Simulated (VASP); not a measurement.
# Li2O: the relaxed cell at several levels, part 2 of 2

Which functional gives the lattice of Li2O as experiment finds it, and is a dearer one worth its cost? LASPH is on for some levels and off for others; the table marks which. The start is a cell from a database of measured crystal structures.

VASP 6.6.1, plane waves and PAW; the level of theory is named at each step.

So far. Step 2 (Relaxation with PBE): It ends with forces that vanish by symmetry and a pressure of -0.17 GPa. The volume lies +0.0 % from that of the database's start. The conventional cell has a = 4.620 Å. Step 3 (Relaxation with LDA): It ends at 7.601 Å³/atom, -7.5 % from the start, with -0.20 GPa left. The conventional cell has a = 4.501 Å.

## 4. Relaxation with r2SCAN

This step: r2SCAN; plane waves and PAW (Li_sv, O) (VASP 6.6.1).

r2SCAN adds the kinetic-energy density, costs more than a GGA and is run with LASPH.

File INCAR:

```
SYSTEM = Li2O
PREC = Accurate
ENCUT = 700
EDIFF = 1E-06
NELM = 100
ISMEAR = -1
SIGMA = 0.05
LREAL = .FALSE.
ALGO = Normal
METAGGA = R2SCAN
LASPH = .TRUE.
NBANDS = 12
LORBIT = 11
LWAVE = .FALSE.
LCHARG = .FALSE.
KPAR = 2
IBRION = 2
NSW = 60
ISIF = 3
EDIFFG = -0.01
```

File POSCAR:

```
Li2O
1.0
    0.0000000000      2.3100000000      2.3100000000
    2.3100000000      0.0000000000      2.3100000000
    2.3100000000      2.3100000000      0.0000000000
Li O
2 1
Direct
    0.2500000000      0.2500000000      0.2500000000
    0.7500000000      0.7500000000      0.7500000000
    0.0000000000      0.0000000000      0.0000000000
```

File KPOINTS:

```
Automatic mesh
0
Gamma
8 8 8
0 0 0
```

The projector-augmented-wave data sets are Li_sv and O (PBE family, release 64).

Started as:

```console
> mpirun -np 2 vasp_std
```

Output:

```text
[banner, memory and clock lines left out]
running    2 mpi-ranks, on    1 nodes
[...]
[... a notice as in an earlier step ...]

 LDA part: xc-table for (None), standard interpolation
 POSCAR, INCAR and KPOINTS ok, starting setup
[...]
entering main loop
       N       E                     dE             d eps       ncg     rms          rms(c)
DAV:   1     0.518792664173E+02    0.51879E+02   -0.71448E+03   696   0.136E+03
DAV:   2    -0.146767432104E+02   -0.66556E+02   -0.63769E+02   816   0.272E+02
DAV:   3    -0.213937782826E+02   -0.67170E+01   -0.66631E+01  1288   0.636E+01
DAV:   4    -0.214474856910E+02   -0.53707E-01   -0.53690E-01   824   0.802E+00
[...]
DAV:  15    -0.168360443075E+02    0.56470E-05   -0.15037E-07   396   0.321E-03    0.783E-04
DAV:  16    -0.168360355271E+02    0.87804E-05   -0.77725E-08   396   0.180E-03    0.240E-04
DAV:  17    -0.168360359943E+02   -0.46715E-06   -0.18445E-08   396   0.119E-03
   1 F= -.16836036E+02 E0= -.16836036E+02  d E =-.168360E+02
[...]
2 F= -.16842447E+02 E0= -.16842447E+02  d E =-.641056E-02
 trial-energy change:   -0.006411  1 .order   -0.007090   -0.010840   -0.003341
 step:   1.4455(harm=  1.4455)  dis= 0.00000  next Energy=   -16.843870 (dE=-0.783E-02)
[...]
N       E                     dE             d eps       ncg     rms          rms(c)
DAV:   1    -0.168503789047E+02   -0.79329E-02   -0.12047E-01   704   0.299E+00    0.632E-01
DAV:   2    -0.168432168312E+02    0.71621E-02   -0.34213E-02   820   0.130E+00    0.195E-01
DAV:   3    -0.168430222014E+02    0.19463E-03   -0.86147E-04   812   0.306E-01    0.118E-01
DAV:   4    -0.168429066374E+02    0.11556E-03   -0.13466E-04   980   0.114E-01    0.135E-02
DAV:   5    -0.168428848296E+02    0.21808E-04   -0.27829E-05   776   0.528E-02    0.262E-03
DAV:   6    -0.168428678085E+02    0.17021E-04   -0.13614E-06   876   0.101E-02    0.229E-03
DAV:   7    -0.168428692418E+02   -0.14334E-05   -0.71761E-08   372   0.293E-03    0.566E-04
DAV:   8    -0.168428730436E+02   -0.38017E-05   -0.18775E-08   372   0.133E-03    0.126E-04
DAV:   9    -0.168428737883E+02   -0.74471E-06   -0.56783E-09   372   0.735E-04
   3 F= -.16842874E+02 E0= -.16842874E+02  d E =-.683779E-02
[...]
reached required accuracy - stopping structural energy minimisation
```

The job ended after 40 s (2 MPI ranks of Intel Xeon Platinum 8488C (Sapphire Rapids), shared host; peak memory 0.29 GiB).

OUTCAR, selected parts (step 4):

```text
  Total        0.0041109      0.0041109      0.0041109     -0.0000000      0.0000000     -0.0000000
  in kB        0.2761925      0.2761925      0.2761925     -0.0000000      0.0000000     -0.0000000
  external PRESSURE =       0.2761925 kB  Pullay stress =       0.0000000 kB

 POSITION                                       TOTAL-FORCE (eV/Angst)
 -----------------------------------------------------------------------------------
      1.14227      1.14227      1.14227         0.000000      0.000000      0.000000
      3.42682      3.42682      3.42682        -0.000000     -0.000000     -0.000000
      0.00000      0.00000      0.00000        -0.000000     -0.000000     -0.000000
 -----------------------------------------------------------------------------------
    total drift:                                0.000000      0.000000      0.000000

  FREE ENERGIE OF THE ION-ELECTRON SYSTEM (eV)
  ---------------------------------------------------
  free  energy   TOTEN  =       -16.8428737883 eV

  energy  without entropy=      -16.8428737883  energy(sigma->0) =      -16.84287379

[... 2 parts as in an earlier step ...]

[... 2 further parts left out ...]
[key lines of the parts left out:]
E-fermi :   2.2878
```

The PAW data sets were made with PBE, which is usual practice but a small mismatch for other functionals.

The steps of the relaxation:

| step | energy less that of the first step (eV) | largest force (eV/Å) | pressure (GPa) | volume (Å³) |
| --- | --- | --- | --- | --- |
| 1 | 0.0000 | 0.0000 | -3.08 | 24.65 |
| 2 | -0.0064 | 0.0000 | -0.97 | 24.09 |
| 3 | -0.0068 | 0.0000 | 0.03 | 23.85 |

| conventional cell, symmetrised | before | after | change |
| --- | --- | --- | --- |
| a (Å) | 4.620 | 4.569 | -1.1 % |
| b (Å) | 4.620 | 4.569 | -1.1 % |
| c (Å) | 4.620 | 4.569 | -1.1 % |
| volume (Å³/atom) | 8.22 | 7.95 | -3.3 % |

Final coordinates:

```xyz
3
Lattice="0.0000 2.2845 2.2845 2.2845 0.0000 2.2845 2.2845 2.2845 0.0000" Properties=species:S:1:pos:R:3 pbc="T T T"
Li    1.1423    1.1423    1.1423
Li    3.4268    3.4268    3.4268
O     0.0000    0.0000    0.0000
```

It ends at 7.949 Å³/atom, -3.3 % from the start, with 0.03 GPa left. The conventional cell has a = 4.569 Å.

## 5. Relaxation with PBE + D3(BJ)

This step: PBE with D3(BJ); plane waves and PAW (Li_sv, O) (VASP 6.6.1).

A dispersion term adds the long-range attraction that semilocal functionals lack. D3 with Becke-Johnson damping keeps a finite attraction at short range.

INCAR: that of step 4 with these lines changed.

```diff
@@ -9,4 +9,4 @@
 ALGO = Normal
-METAGGA = R2SCAN
-LASPH = .TRUE.
+GGA = PE
+IVDW = 12
 NBANDS = 12
```

POSCAR is that of step 4.

KPOINTS is that of step 4.

Started as:

```console
> mpirun -np 2 vasp_std
```

Output:

```text
[... set-up lines as in an earlier step ...]
 entering main loop
       N       E                     dE             d eps       ncg     rms          rms(c)
[... 13 cycles as in an earlier step ...]
   1 F= -.15147557E+02 E0= -.15147557E+02  d E =-.151476E+02
[...]
N       E                     dE             d eps       ncg     rms          rms(c)
DAV:   1    -0.144558330237E+02   -0.10062E+00   -0.19714E+00   708   0.119E+01    0.261E+00
DAV:   2    -0.143522388063E+02    0.10359E+00   -0.60711E-01   736   0.531E+00    0.786E-01
DAV:   3    -0.143472482649E+02    0.49905E-02   -0.16722E-02   792   0.107E+00    0.462E-01
DAV:   4    -0.143453016572E+02    0.19466E-02   -0.30080E-03  1084   0.433E-01    0.499E-02
DAV:   5    -0.143452863863E+02    0.15271E-04   -0.37153E-04   808   0.190E-01    0.138E-02
DAV:   6    -0.143452867754E+02   -0.38912E-06   -0.18916E-05  1080   0.384E-02    0.949E-03
DAV:   7    -0.143452858815E+02    0.89389E-06   -0.77344E-07   540   0.109E-02
   2 F= -.15171604E+02 E0= -.15171604E+02  d E =-.240470E-01
 trial-energy change:   -0.024047  1 .order   -0.023744   -0.034065   -0.013424
 step:   1.5714(harm=  1.6504)  dis= 0.00000  next Energy=   -15.175496 (dE=-0.279E-01)
[...]
N       E                     dE             d eps       ncg     rms          rms(c)
DAV:   1    -0.143652992386E+02   -0.20012E-01   -0.65053E-01   700   0.685E+00    0.149E+00
DAV:   2    -0.143313510809E+02    0.33948E-01   -0.19464E-01   740   0.302E+00    0.444E-01
DAV:   3    -0.143298157832E+02    0.15353E-02   -0.49256E-03   792   0.598E-01    0.262E-01
DAV:   4    -0.143291822033E+02    0.63358E-03   -0.96837E-04  1076   0.247E-01    0.274E-02
DAV:   5    -0.143291787858E+02    0.34175E-05   -0.12145E-04   804   0.111E-01    0.782E-03
DAV:   6    -0.143291782069E+02    0.57889E-06   -0.58581E-06  1064   0.217E-02
   3 F= -.15175781E+02 E0= -.15175781E+02  d E =-.282230E-01
[...]
reached required accuracy - stopping structural energy minimisation
```

It took 9.6 s on 2 MPI ranks; peak memory 0.31 GiB; 15 s of CPU time.

From OUTCAR (step 5):

```text
 Edisp (eV)   -0.82632

 Edisp (eV)   -0.84660

  Total      -0.02196    -0.02196    -0.02196    -0.00000    -0.00000    -0.00000
  in kB      -1.52242    -1.52242    -1.52242    -0.00000    -0.00000    -0.00000
  external pressure =       -1.52 kB  Pullay stress =        0.00 kB

 POSITION                                       TOTAL-FORCE (eV/Angst)
 -----------------------------------------------------------------------------------
      1.13047      1.13047      1.13047         0.000000      0.000000      0.000000
      3.39142      3.39142      3.39142        -0.000000     -0.000000     -0.000000
      0.00000      0.00000      0.00000         0.000000     -0.000000      0.000000
 -----------------------------------------------------------------------------------
    total drift:                                0.000000      0.000000      0.000000

  FREE ENERGIE OF THE ION-ELECTRON SYSTEM (eV)
  ---------------------------------------------------
  free  energy   TOTEN  =       -15.1757805338 eV

  energy  without entropy=      -15.1757805338  energy(sigma->0) =      -15.17578053

[... 2 parts as in an earlier step ...]

[... 2 further parts left out ...]
[key lines of the parts left out:]
E-fermi :   2.8123
```

The steps of the relaxation:

| step | energy less that of the first step (eV) | largest force (eV/Å) | pressure (GPa) | volume (Å³) |
| --- | --- | --- | --- | --- |
| 1 | 0.0000 | 0.0000 | -5.46 | 24.65 |
| 2 | -0.0240 | 0.0000 | -2.24 | 23.67 |
| 3 | -0.0282 | 0.0000 | -0.15 | 23.12 |

| conventional cell, symmetrised | before | after | change |
| --- | --- | --- | --- |
| a (Å) | 4.620 | 4.522 | -2.1 % |
| b (Å) | 4.620 | 4.522 | -2.1 % |
| c (Å) | 4.620 | 4.522 | -2.1 % |
| volume (Å³/atom) | 8.22 | 7.71 | -6.2 % |

The relaxed structure:

```xyz
3
Lattice="0.0000 2.2609 2.2609 2.2609 0.0000 2.2609 2.2609 2.2609 0.0000" Properties=species:S:1:pos:R:3 pbc="T T T"
Li    1.1305    1.1305    1.1305
Li    3.3914    3.3914    3.3914
O     0.0000    0.0000    0.0000
```

It ends at 7.705 Å³/atom, -6.2 % from the start, with -0.15 GPa left. The conventional cell has a = 4.522 Å. Against plain PBE, the dispersion term moves a by -2.1 %.

## 6. The cells as a table

This step: relaxed cells at several levels; plane waves and PAW (VASP 6.6.1).

No new run; the numbers come from the runs before.

Lengths are those of the conventional cell; cost is the wall time of each run, as given at its step, times its ranks, without the set-up around it; LASPH differs between rows, which moves results and costs too. Results by level, by row:

| level | volume (Å³/atom) | change from the start (%) | a (Å) | cost (core minutes) | LASPH |
| --- | --- | --- | --- | --- | --- |
| PBE | 8.22 | 0 | 4.62 | 0.147 | off |
| LDA | 7.6 | -7.5 | 4.501 | 0.233 | off |
| r2SCAN | 7.95 | -3.3 | 4.569 | 1.33 | on |
| PBE + D3(BJ) | 7.71 | -6.2 | 4.522 | 0.32 | off |

## 7. Outcome

```json
{
  "volume, PBE": "8.218 Å³/atom",
  "volume, LDA": "7.601 Å³/atom",
  "volume, r2SCAN": "7.949 Å³/atom",
  "volume, PBE + D3(BJ)": "7.705 Å³/atom"
}
```

**Reading.** For Li2O the levels give volumes between 7.601 Å³/atom (LDA) and 8.218 Å³/atom (PBE), a spread of 8.1 %, while the cost of the finished runs spans a factor of 9.1. Against the volume of the start, a cell from experiment, PBE comes nearest (under 0.05 %) and LDA lies farthest (-7.5 %); thermal expansion is in that cell alone. Within 2 % of it: PBE. The costs hold the number of ionic steps as well as the price of the functional. Adding D3(BJ) to PBE changes the volume by -6.2 % (a by -2.1 %). Within 0.02 Å all end in space group Fm-3m; the runs can't lower the symmetry of the start. LASPH is on for some levels and off for others, so differences between them are not the functional's alone. Each is a single relaxation on the plane waves of the start cell, so larger changes of volume carry a basis-set error that was not tested here. Zero-point and thermal expansion are not included.

[Lines on the potential files, build, host, timing and source positions are cut from VASP's logs without a mark.]

[Logs are printed without paths, hosts, clocks, repeated set-up lines and the standing remarks that a program may print on its own settings, such as how far it seeks lower states.]

[Hosts, paths, dates, database ids (printed as entryN), source tags and the programs' standing remarks are cut or masked in the printed files.]

[A measured line is paired with the nearest computed mode of its activity, which favours agreement.]

[In band tables of VASP the shares of atoms and orbitals are scaled to a sum of 1 inside the atoms' spheres.]
